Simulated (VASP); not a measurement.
# How plane-wave cutoff and k-mesh change a VASP run on MnS, part 2 of 3

Aim: find how far the plane-wave cutoff and k-mesh must be pushed for MnS, and what that costs. The atoms are off their equilibrium sites, so that forces can be compared too. The series runs use PBE. The atoms of the start are displaced at random from the sites of a Fm-3m cell.

VASP 6.6.1; PBE, spin-polarised from a ferromagnetic start (one magnetic atom a cell); plane waves and PAW (Mn_pv, S).

Still holding for the runs below: The cell holds one magnetic atom, so no antiferromagnetic order fits into it.

So far. Step 5 (Plane-wave cutoff: ENCUT = 270): Against the run before the energy moves by -53.21 meV an atom and the pressure by +12.80 GPa, after 15 cycles in 15 s.

The database entry behind the starting cell differs from later determinations by our own check (an axis about 0.2 % short against later determinations), so it need not match the best structure at ambient conditions.

## 6. Plane-wave cutoff: ENCUT = 310

The input, INCAR:

```
SYSTEM = MnS
PREC = Accurate
ENCUT = 310
EDIFF = 1E-06
NELM = 100
ISMEAR = -1
SIGMA = 0.05
LREAL = .FALSE.
ALGO = Normal
GGA = PE
NBANDS = 16
ISPIN = 2
MAGMOM = 4 0
LMAXMIX = 4
LORBIT = 11
LWAVE = .FALSE.
LCHARG = .FALSE.
KPAR = 2
ISIF = 2
```

The input, POSCAR:

```
MnS
1.0
    0.0000000000      2.6045000000      2.6045000000
    2.6045000000      0.0000000000      2.6045000000
    2.6045000000      2.6045000000      0.0000000000
Mn S
1 1
Direct
    0.0036870000      0.0020330000     -0.0113660000
    0.5063840000      0.5112610000      0.4877610000
```

The input, KPOINTS:

```
Automatic mesh
0
Gamma
7 7 7
0 0 0
```

The projector-augmented-wave data sets are Mn_pv and S (PBE family, release 64).

The run is started by

```sh
$ mpirun -np 2 vasp_std
```

Log:

```text
[... set-up lines as in an earlier step ...]
 entering main loop
       N       E                     dE             d eps       ncg     rms          rms(c)
DAV:   1     0.103034324198E+03    0.10303E+03   -0.82119E+03 11576   0.867E+02
DAV:   2    -0.110551585600E+02   -0.11409E+03   -0.10876E+03 13056   0.263E+02
DAV:   3    -0.151665826790E+02   -0.41114E+01   -0.40974E+01 12816   0.570E+01
DAV:   5    -0.152108005662E+02   -0.80006E-03   -0.80005E-03 12656   0.803E-01    0.115E+01
[...]
DAV:  13    -0.140804232149E+02   -0.80355E-05   -0.48382E-06 11952   0.240E-02    0.492E-02
DAV:  14    -0.140804313817E+02   -0.81668E-05   -0.77405E-06 11680   0.245E-02    0.942E-03
DAV:  15    -0.140804318140E+02   -0.43231E-06   -0.45347E-07  7392   0.678E-03
   1 F= -.14080432E+02 E0= -.14077645E+02  d E =-.557444E-02  mag=     4.6938
```

The job ended after 16 s (2 MPI ranks of Intel Xeon 6975P-C (Granite Rapids), shared host; peak memory 0.36 GiB; 31 s of CPU time).

OUTCAR, selected parts (step 6):

```text
  Total       -0.7132623     -0.7237031     -0.7014080     -0.0000801     -0.0003587     -0.0008960
  in kB      -32.3412460    -32.8146599    -31.8037430     -0.0036303     -0.0162640     -0.0406276
  external PRESSURE =     -32.3198830 kB  Pullay stress =       0.0000000 kB

 POSITION                                       TOTAL-FORCE (eV/Angst)
 -----------------------------------------------------------------------------------
      2.58019      2.58450      0.01490         0.056371      0.012187      0.080667
      2.60195      2.58925      2.65046        -0.056371     -0.012187     -0.080667
 -----------------------------------------------------------------------------------
    total drift:                                0.000369     -0.000010      0.000256

  FREE ENERGIE OF THE ION-ELECTRON SYSTEM (eV)
  ---------------------------------------------------
  free  energy   TOTEN  =       -14.0804318140 eV

  energy  without entropy=      -14.0748573716  energy(sigma->0) =      -14.07764459

 magnetization (x)
# of ion       s       p       d       tot
------------------------------------------
    1        0.051   0.039   4.155   4.246
    2        0.026   0.075   0.000   0.101
--------------------------------------------------
tot          0.078   0.114   4.155   4.347

[... 1 part as in an earlier step ...]

[... 2 further parts left out ...]
[key lines of the parts left out:]
E-fermi :   6.6953
```

Against the run before the energy moves by -13.35 meV an atom and the pressure by +3.71 GPa, after 15 cycles in 16 s.

## 7. Plane-wave cutoff: ENCUT = 350

INCAR: that of step 6 with these lines changed.

```diff
@@ -2,3 +2,3 @@
 PREC = Accurate
-ENCUT = 310
+ENCUT = 350
 EDIFF = 1E-06
```

POSCAR is that of step 6.

KPOINTS is that of step 6.

The run is started by

```sh
$ mpirun -np 2 vasp_std
```

Log:

```text
[... set-up lines as in an earlier step ...]
 entering main loop
       N       E                     dE             d eps       ncg     rms          rms(c)
DAV:   1     0.112017817672E+03    0.11202E+03   -0.87077E+03 11368   0.943E+02
DAV:   2    -0.105243333703E+02   -0.12254E+03   -0.11687E+03 13144   0.277E+02
DAV:   3    -0.151581849773E+02   -0.46339E+01   -0.46169E+01 12880   0.612E+01
DAV:   4    -0.152098151834E+02   -0.51630E-01   -0.51625E-01 13312   0.659E+00
[...]
DAV:  13    -0.140780058027E+02   -0.81133E-05   -0.50620E-06 11840   0.250E-02    0.500E-02
DAV:  14    -0.140780145733E+02   -0.87706E-05   -0.83378E-06 11712   0.257E-02    0.971E-03
DAV:  15    -0.140780150012E+02   -0.42790E-06   -0.47257E-07  7488   0.693E-03
   1 F= -.14078015E+02 E0= -.14075223E+02  d E =-.558317E-02  mag=     4.6936
```

Wall time 16 s (2 MPI ranks); peak memory 0.39 GiB.

From OUTCAR (step 7):

```text
  Total       -0.7415568     -0.7520461     -0.7296465     -0.0000776     -0.0003553     -0.0008768
  in kB      -33.6241963    -34.0998123    -33.0841523     -0.0035186     -0.0161085     -0.0397583
  external PRESSURE =     -33.6027203 kB  Pullay stress =       0.0000000 kB

 POSITION                                       TOTAL-FORCE (eV/Angst)
 -----------------------------------------------------------------------------------
      2.58019      2.58450      0.01490         0.056234      0.012157      0.080473
      2.60195      2.58925      2.65046        -0.056234     -0.012157     -0.080473
 -----------------------------------------------------------------------------------
    total drift:                                0.000370     -0.000010      0.000257

  FREE ENERGIE OF THE ION-ELECTRON SYSTEM (eV)
  ---------------------------------------------------
  free  energy   TOTEN  =       -14.0780150012 eV

  energy  without entropy=      -14.0724318307  energy(sigma->0) =      -14.07522342

[... 2 parts as in an earlier step ...]

[... 2 further parts left out ...]
[key lines of the parts left out:]
E-fermi :   6.6930
```

Against the run before the energy moves by +1.21 meV an atom and the pressure by -0.13 GPa, after 15 cycles in 16 s.

## 8. Plane-wave cutoff: ENCUT = 430

INCAR: that of step 7 with these lines changed.

```diff
@@ -2,3 +2,3 @@
 PREC = Accurate
-ENCUT = 350
+ENCUT = 430
 EDIFF = 1E-06
```

POSCAR is that of step 7.

KPOINTS is that of step 7.

The run is started by

```sh
$ mpirun -np 2 vasp_std
```

Log:

```text
[... set-up lines as in an earlier step ...]
 entering main loop
       N       E                     dE             d eps       ncg     rms          rms(c)
DAV:   1     0.127272516410E+03    0.12727E+03   -0.96116E+03 11096   0.109E+03
DAV:   2    -0.971964134627E+01   -0.13699E+03   -0.13068E+03 13000   0.301E+02
DAV:   3    -0.151430454529E+02   -0.54234E+01   -0.53990E+01 12952   0.668E+01
DAV:   4    -0.152068034460E+02   -0.63758E-01   -0.63748E-01 13272   0.749E+00
[...]
DAV:  13    -0.140737127557E+02   -0.86948E-05   -0.51345E-06 11664   0.259E-02    0.503E-02
DAV:  14    -0.140737215727E+02   -0.88170E-05   -0.83448E-06 11680   0.261E-02    0.971E-03
DAV:  15    -0.140737219885E+02   -0.41577E-06   -0.46608E-07  7496   0.704E-03
   1 F= -.14073722E+02 E0= -.14070923E+02  d E =-.559827E-02  mag=     4.6933
```

It took 36 s on 2 MPI ranks; peak memory 0.47 GiB; 70 s of CPU time.

Parts of OUTCAR (step 8):

```text
  Total       -0.7821484     -0.7927173     -0.7704724      0.0000171     -0.0001546     -0.0008503
  in kB      -35.4647318    -35.9439508    -34.9353105      0.0007745     -0.0070087     -0.0385530
  external PRESSURE =     -35.4479977 kB  Pullay stress =       0.0000000 kB

 POSITION                                       TOTAL-FORCE (eV/Angst)
 -----------------------------------------------------------------------------------
      2.58019      2.58450      0.01490         0.055742      0.012086      0.080209
      2.60195      2.58925      2.65046        -0.055742     -0.012086     -0.080209
 -----------------------------------------------------------------------------------
    total drift:                               -0.000158     -0.000037      0.000325

  FREE ENERGIE OF THE ION-ELECTRON SYSTEM (eV)
  ---------------------------------------------------
  free  energy   TOTEN  =       -14.0737219885 eV

  energy  without entropy=      -14.0681237191  energy(sigma->0) =      -14.07092285

 magnetization (x)
# of ion       s       p       d       tot
------------------------------------------
    1        0.051   0.039   4.157   4.247
    2        0.026   0.075   0.000   0.102
--------------------------------------------------
tot          0.078   0.114   4.157   4.348

[... 1 part as in an earlier step ...]

[... 2 further parts left out ...]
[key lines of the parts left out:]
E-fermi :   6.6880
```

Against the run before the energy moves by +2.15 meV an atom and the pressure by -0.18 GPa, after 15 cycles in 36 s.

## 9. Plane-wave cutoff: ENCUT = 540

INCAR: that of step 8 with these lines changed.

```diff
@@ -2,3 +2,3 @@
 PREC = Accurate
-ENCUT = 430
+ENCUT = 540
 EDIFF = 1E-06
```

POSCAR is that of step 8.

KPOINTS is that of step 8.

The run is started by

```sh
$ mpirun -np 2 vasp_std
```

Log:

```text
[... set-up lines as in an earlier step ...]
 entering main loop
       N       E                     dE             d eps       ncg     rms          rms(c)
DAV:   1     0.143995854178E+03    0.14400E+03   -0.10815E+04 11016   0.128E+03
DAV:   2    -0.883415913329E+01   -0.15283E+03   -0.14578E+03 12832   0.331E+02
DAV:   3    -0.151323004326E+02   -0.62981E+01   -0.62609E+01 13208   0.732E+01
DAV:   4    -0.152084456677E+02   -0.76145E-01   -0.76135E-01 12992   0.829E+00
[...]
DAV:  13    -0.140753261551E+02   -0.85860E-05   -0.53007E-06 11768   0.271E-02    0.505E-02
DAV:  14    -0.140753350106E+02   -0.88555E-05   -0.85975E-06 11624   0.271E-02    0.972E-03
DAV:  15    -0.140753354389E+02   -0.42828E-06   -0.47373E-07  7528   0.734E-03
   1 F= -.14075335E+02 E0= -.14072538E+02  d E =-.559471E-02  mag=     4.6934
```

The job ended after 38 s (2 MPI ranks; peak memory 0.55 GiB).

From OUTCAR (step 9):

```text
  Total       -0.6905015     -0.7010707     -0.6788179      0.0000175     -0.0001538     -0.0008494
  in kB      -31.3092095    -31.7884464    -30.7794454      0.0007915     -0.0069746     -0.0385152
  external PRESSURE =     -31.2923671 kB  Pullay stress =       0.0000000 kB

 POSITION                                       TOTAL-FORCE (eV/Angst)
 -----------------------------------------------------------------------------------
      2.58019      2.58450      0.01490         0.055555      0.012045      0.079943
      2.60195      2.58925      2.65046        -0.055555     -0.012045     -0.079943
 -----------------------------------------------------------------------------------
    total drift:                               -0.000157     -0.000037      0.000326

  FREE ENERGIE OF THE ION-ELECTRON SYSTEM (eV)
  ---------------------------------------------------
  free  energy   TOTEN  =       -14.0753354389 eV

  energy  without entropy=      -14.0697407247  energy(sigma->0) =      -14.07253808

 magnetization (x)
# of ion       s       p       d       tot
------------------------------------------
    1        0.051   0.039   4.157   4.247
    2        0.026   0.075   0.000   0.102
--------------------------------------------------
tot          0.077   0.114   4.157   4.349

[... 1 part as in an earlier step ...]

[... 2 further parts left out ...]
[key lines of the parts left out:]
E-fermi :   6.6871
```

Against the run before the energy moves by -0.81 meV an atom and the pressure by +0.42 GPa, after 15 cycles in 38 s.

## 10. The plane-wave cutoff series as a table

This step: convergence of PBE results with the cutoff; plane waves and PAW (VASP 6.6.1).

This step runs nothing: it gathers the runs above.

Differences are taken from the run with ENCUT = 540. Results of the series, by row:

```tsv
setting	status	energy less the reference (meV/atom)	pressure (GPa)	largest force difference (meV/Å)	moment (μB)	SCF cycles	wall time (s)
ENCUT = 160	converged	3774	-323.8	59.74	4.606	15	6
ENCUT = 200	converged	543.4	-81.85	22.12	4.692	15	11.8
ENCUT = 240	converged	64.01	-19.74	4.065	4.685	15	14.4
ENCUT = 270	converged	10.8	-6.939	2.625	4.693	15	15
ENCUT = 310	converged	-2.553	-3.232	0.816	4.694	15	15.8
ENCUT = 350	converged	-1.343	-3.36	0.679	4.694	15	16.4
ENCUT = 430	converged	0.8076	-3.545	0.266	4.693	15	36
ENCUT = 540	converged	0	-3.129	0	4.694	15	38
```

## 11. K-mesh: 2 2 2

This step: PBE, spin-polarised from a ferromagnetic start (one magnetic atom a cell); plane waves and PAW (Mn_pv, S) (VASP 6.6.1).

The sum over the zone converges with the mesh, fast for insulators and slowly for metals.

INCAR: that of step 9 with these lines changed.

```diff
@@ -2,3 +2,3 @@
 PREC = Accurate
-ENCUT = 540
+ENCUT = 400
 EDIFF = 1E-06
@@ -17,3 +17,3 @@
 LCHARG = .FALSE.
-KPAR = 2
+NCORE = 2
 ISIF = 2
```

POSCAR is that of step 9.

The input, KPOINTS:

```
Automatic mesh
0
Gamma
2 2 2
0 0 0
```

The run is started by

```sh
$ mpirun -np 2 vasp_std
```

Log:

```text
[banner, memory and clock lines left out]
running    2 mpi-ranks, on    1 nodes
 distrk:  each k-point on    2 cores,    1 groups
 distr:  one band on    2 cores,    1 groups

 POSCAR found type information on POSCAR MnS
 POSCAR found :  2 types and       2 ions
 LDA part: xc-table for (Slater+PW92), standard interpolation
 POSCAR, INCAR and KPOINTS ok, starting setup
 FFT: planning ... GRIDC
 FFT: planning ... GRID_SOFT
 FFT: planning ... GRID
 WAVECAR not read
 entering main loop
       N       E                     dE             d eps       ncg     rms          rms(c)
DAV:   1     0.121938677258E+03    0.12194E+03   -0.91812E+03   520   0.103E+03
DAV:   2    -0.963376725987E+01   -0.13157E+03   -0.12514E+03   584   0.295E+02
DAV:   3    -0.146168631127E+02   -0.49831E+01   -0.49608E+01   672   0.633E+01
DAV:   4    -0.146725390559E+02   -0.55676E-01   -0.55637E-01   632   0.689E+00
DAV:   5    -0.146736631393E+02   -0.11241E-02   -0.11241E-02   672   0.977E-01    0.141E+01
DAV:   6    -0.143794655013E+02    0.29420E+00   -0.10324E+01   544   0.408E+01    0.146E+01
DAV:   7    -0.133831154812E+02    0.99635E+00   -0.33394E+00   544   0.248E+01    0.400E+00
DAV:   8    -0.134069862306E+02   -0.23871E-01   -0.99212E-02   544   0.241E+00    0.213E+00
DAV:   9    -0.134077332653E+02   -0.74703E-03   -0.64918E-03   664   0.857E-01    0.735E-01
DAV:  10    -0.134102569111E+02   -0.25236E-02   -0.39672E-03   512   0.626E-01    0.165E-01
DAV:  11    -0.134105330169E+02   -0.27611E-03   -0.25008E-04   560   0.137E-01    0.116E-01
DAV:  12    -0.134105709568E+02   -0.37940E-04   -0.33132E-05   608   0.475E-02    0.734E-02
DAV:  13    -0.134105849383E+02   -0.13981E-04   -0.14188E-05   608   0.372E-02    0.387E-02
DAV:  14    -0.134105878022E+02   -0.28639E-05   -0.61537E-06   648   0.188E-02    0.108E-02
DAV:  15    -0.134105883874E+02   -0.58517E-06   -0.23194E-07   416   0.456E-03
   1 F= -.13410588E+02 E0= -.13407402E+02  d E =-.637340E-02  mag=     3.0000
```

Wall time 2.2 s (2 MPI ranks); peak memory 0.22 GiB.

OUTCAR, selected parts (step 11):

```text
   k-points           NKPTS =      8   k-points in BZ     NKDIM =      8   number of bands    NBANDS=     16

   ENCUT  =  400.0 eV  29.40 Ry    5.42 a.u.   6.01  6.01  6.01*2*pi/ulx,y,z

   NELECT =      19.0000    total number of electrons

 E-fermi :   6.8148

 spin component 1
 k-point     1 :       0.0000    0.0000    0.0000
  band No.  band energies     occupation
    ...
      8       4.0603      1.00000
      9       4.0834      1.00000
     10       4.7850      1.00000
     11       4.7924      1.00000
     12       4.8020      1.00000
     13       8.5471      0.00000
     14      15.4467      0.00000
     15      15.4531      0.00000
     16      15.4581      0.00000

 k-point     2 :       0.5000    0.0000    0.0000
  band No.  band energies     occupation
    ...
      6       2.1558      1.00000
      7       2.1579      1.00000
      8       4.4812      1.00000
      9       4.4814      1.00000
     10       4.8035      1.00000
     11       7.4303      0.00000
     12       7.4383      0.00000
     13       9.6589      0.00000
     14      12.2292      0.00000
     15      12.2321      0.00000
    ...

  Total       -4.1062733     -4.1108650     -4.1008826     -0.0003318     -0.0006902     -0.0024141
  in kB     -186.1895725   -186.3977720   -185.9451420     -0.0150441     -0.0312976     -0.1094600
  external PRESSURE =    -186.1774955 kB  Pullay stress =       0.0000000 kB

 POSITION                                       TOTAL-FORCE (eV/Angst)
 -----------------------------------------------------------------------------------
      2.58019      2.58450      0.01490         0.171568      0.037385      0.244863
      2.60195      2.58925      2.65046        -0.171568     -0.037385     -0.244863
 -----------------------------------------------------------------------------------
    total drift:                                0.000457      0.000070      0.000191

  FREE ENERGIE OF THE ION-ELECTRON SYSTEM (eV)
  ---------------------------------------------------
  free  energy   TOTEN  =       -13.4105883874 eV

  energy  without entropy=      -13.4042149825  energy(sigma->0) =      -13.40740168

 magnetization (x)
# of ion       s       p       d       tot
------------------------------------------
    1        0.026   0.017   3.100   3.143
    2        0.003  -0.157   0.000  -0.154
--------------------------------------------------
tot          0.028  -0.140   3.100   2.989

[... 3 parts as in an earlier step ...]

[... 17 further parts left out ...]
```

Numbers from this step:

```
irreducible k-points                              : 8
free energy (TOTEN)                               : -13.41 eV
energy at zero smearing                           : -13.41 eV
Fermi energy                                      : 6.815 eV
pressure                                          : -18.62 GPa
moment of the cell, from the last line of the log : 3 μB
```

Spin moment in the PAW sphere by atom:

```tsv
atom	spin moment in the PAW sphere (μB)
Mn1	3.14
S2	-0.15
```

The series starts at -6.7037 eV an atom and -18.62 GPa, after 15 cycles in 2.2 s.

## 12. K-mesh: 3 3 3

INCAR: that of step 11 with these lines changed.

```diff
@@ -17,3 +17,3 @@
 LCHARG = .FALSE.
-NCORE = 2
+KPAR = 2
 ISIF = 2
```

POSCAR is that of step 11.

The input, KPOINTS:

```
Automatic mesh
0
Gamma
3 3 3
0 0 0
```

The run is started by

```sh
$ mpirun -np 2 vasp_std
```

Log:

```text
[... set-up lines as in an earlier step ...]
 entering main loop
       N       E                     dE             d eps       ncg     rms          rms(c)
DAV:   1     0.127022927566E+03    0.12702E+03   -0.93443E+03   904   0.103E+03
DAV:   2    -0.956065663753E+01   -0.13658E+03   -0.13035E+03   992   0.298E+02
DAV:   3    -0.150505328833E+02   -0.54899E+01   -0.54608E+01  1152   0.667E+01
DAV:   4    -0.151142120985E+02   -0.63679E-01   -0.63674E-01  1048   0.735E+00
[...]
DAV:  13    -0.139183075471E+02   -0.13603E-04   -0.55378E-06   952   0.232E-02    0.430E-02
DAV:  14    -0.139183112860E+02   -0.37388E-05   -0.30449E-06  1008   0.151E-02    0.708E-03
DAV:  15    -0.139183113246E+02   -0.38593E-07   -0.43005E-07   736   0.491E-03
   1 F= -.13918311E+02 E0= -.13908450E+02  d E =-.197227E-01  mag=     4.5548
```

Wall time 3 s (2 MPI ranks); peak memory 0.26 GiB; 4.9 s of CPU time.

Parts of OUTCAR (step 12):

```text
  Total       -0.9138984     -0.9236816     -0.9027828      0.0004982      0.0004670      0.0028539
  in kB      -41.4386328    -41.8822291    -40.9346214      0.0225918      0.0211763      0.1294035
  external PRESSURE =     -41.4184944 kB  Pullay stress =       0.0000000 kB

 POSITION                                       TOTAL-FORCE (eV/Angst)
 -----------------------------------------------------------------------------------
      2.58019      2.58450      0.01490         0.044997      0.009680      0.064613
      2.60195      2.58925      2.65046        -0.044997     -0.009680     -0.064613
 -----------------------------------------------------------------------------------
    total drift:                                0.000382     -0.000002      0.000260

  FREE ENERGIE OF THE ION-ELECTRON SYSTEM (eV)
  ---------------------------------------------------
  free  energy   TOTEN  =       -13.9183113246 eV

  energy  without entropy=      -13.8985886640  energy(sigma->0) =      -13.90844999

 magnetization (x)
# of ion       s       p       d       tot
------------------------------------------
    1        0.047   0.034   4.094   4.175
    2        0.022   0.064   0.000   0.087
--------------------------------------------------
tot          0.069   0.098   4.094   4.261

[... 1 part as in an earlier step ...]

[... 2 further parts left out ...]
[key lines of the parts left out:]
E-fermi :   6.6175
```

Against the run before the energy moves by -250.52 meV an atom and the pressure by +14.48 GPa, after 15 cycles in 3 s.

(Continued in part 3 of 3.)

[Lines on the potential files, build, host, timing and source positions are cut from VASP's logs without a mark.]

[Logs are printed without paths, hosts, clocks, repeated set-up lines and the standing remarks that a program may print on its own settings, such as how far it seeks lower states.]

[Hosts, paths, dates, database ids (printed as entryN), source tags and the programs' standing remarks are cut or masked in the printed files.]

[A measured line is paired with the nearest computed mode of its activity, which favours agreement.]

[In band tables of VASP the shares of atoms and orbitals are scaled to a sum of 1 inside the atoms' spheres.]
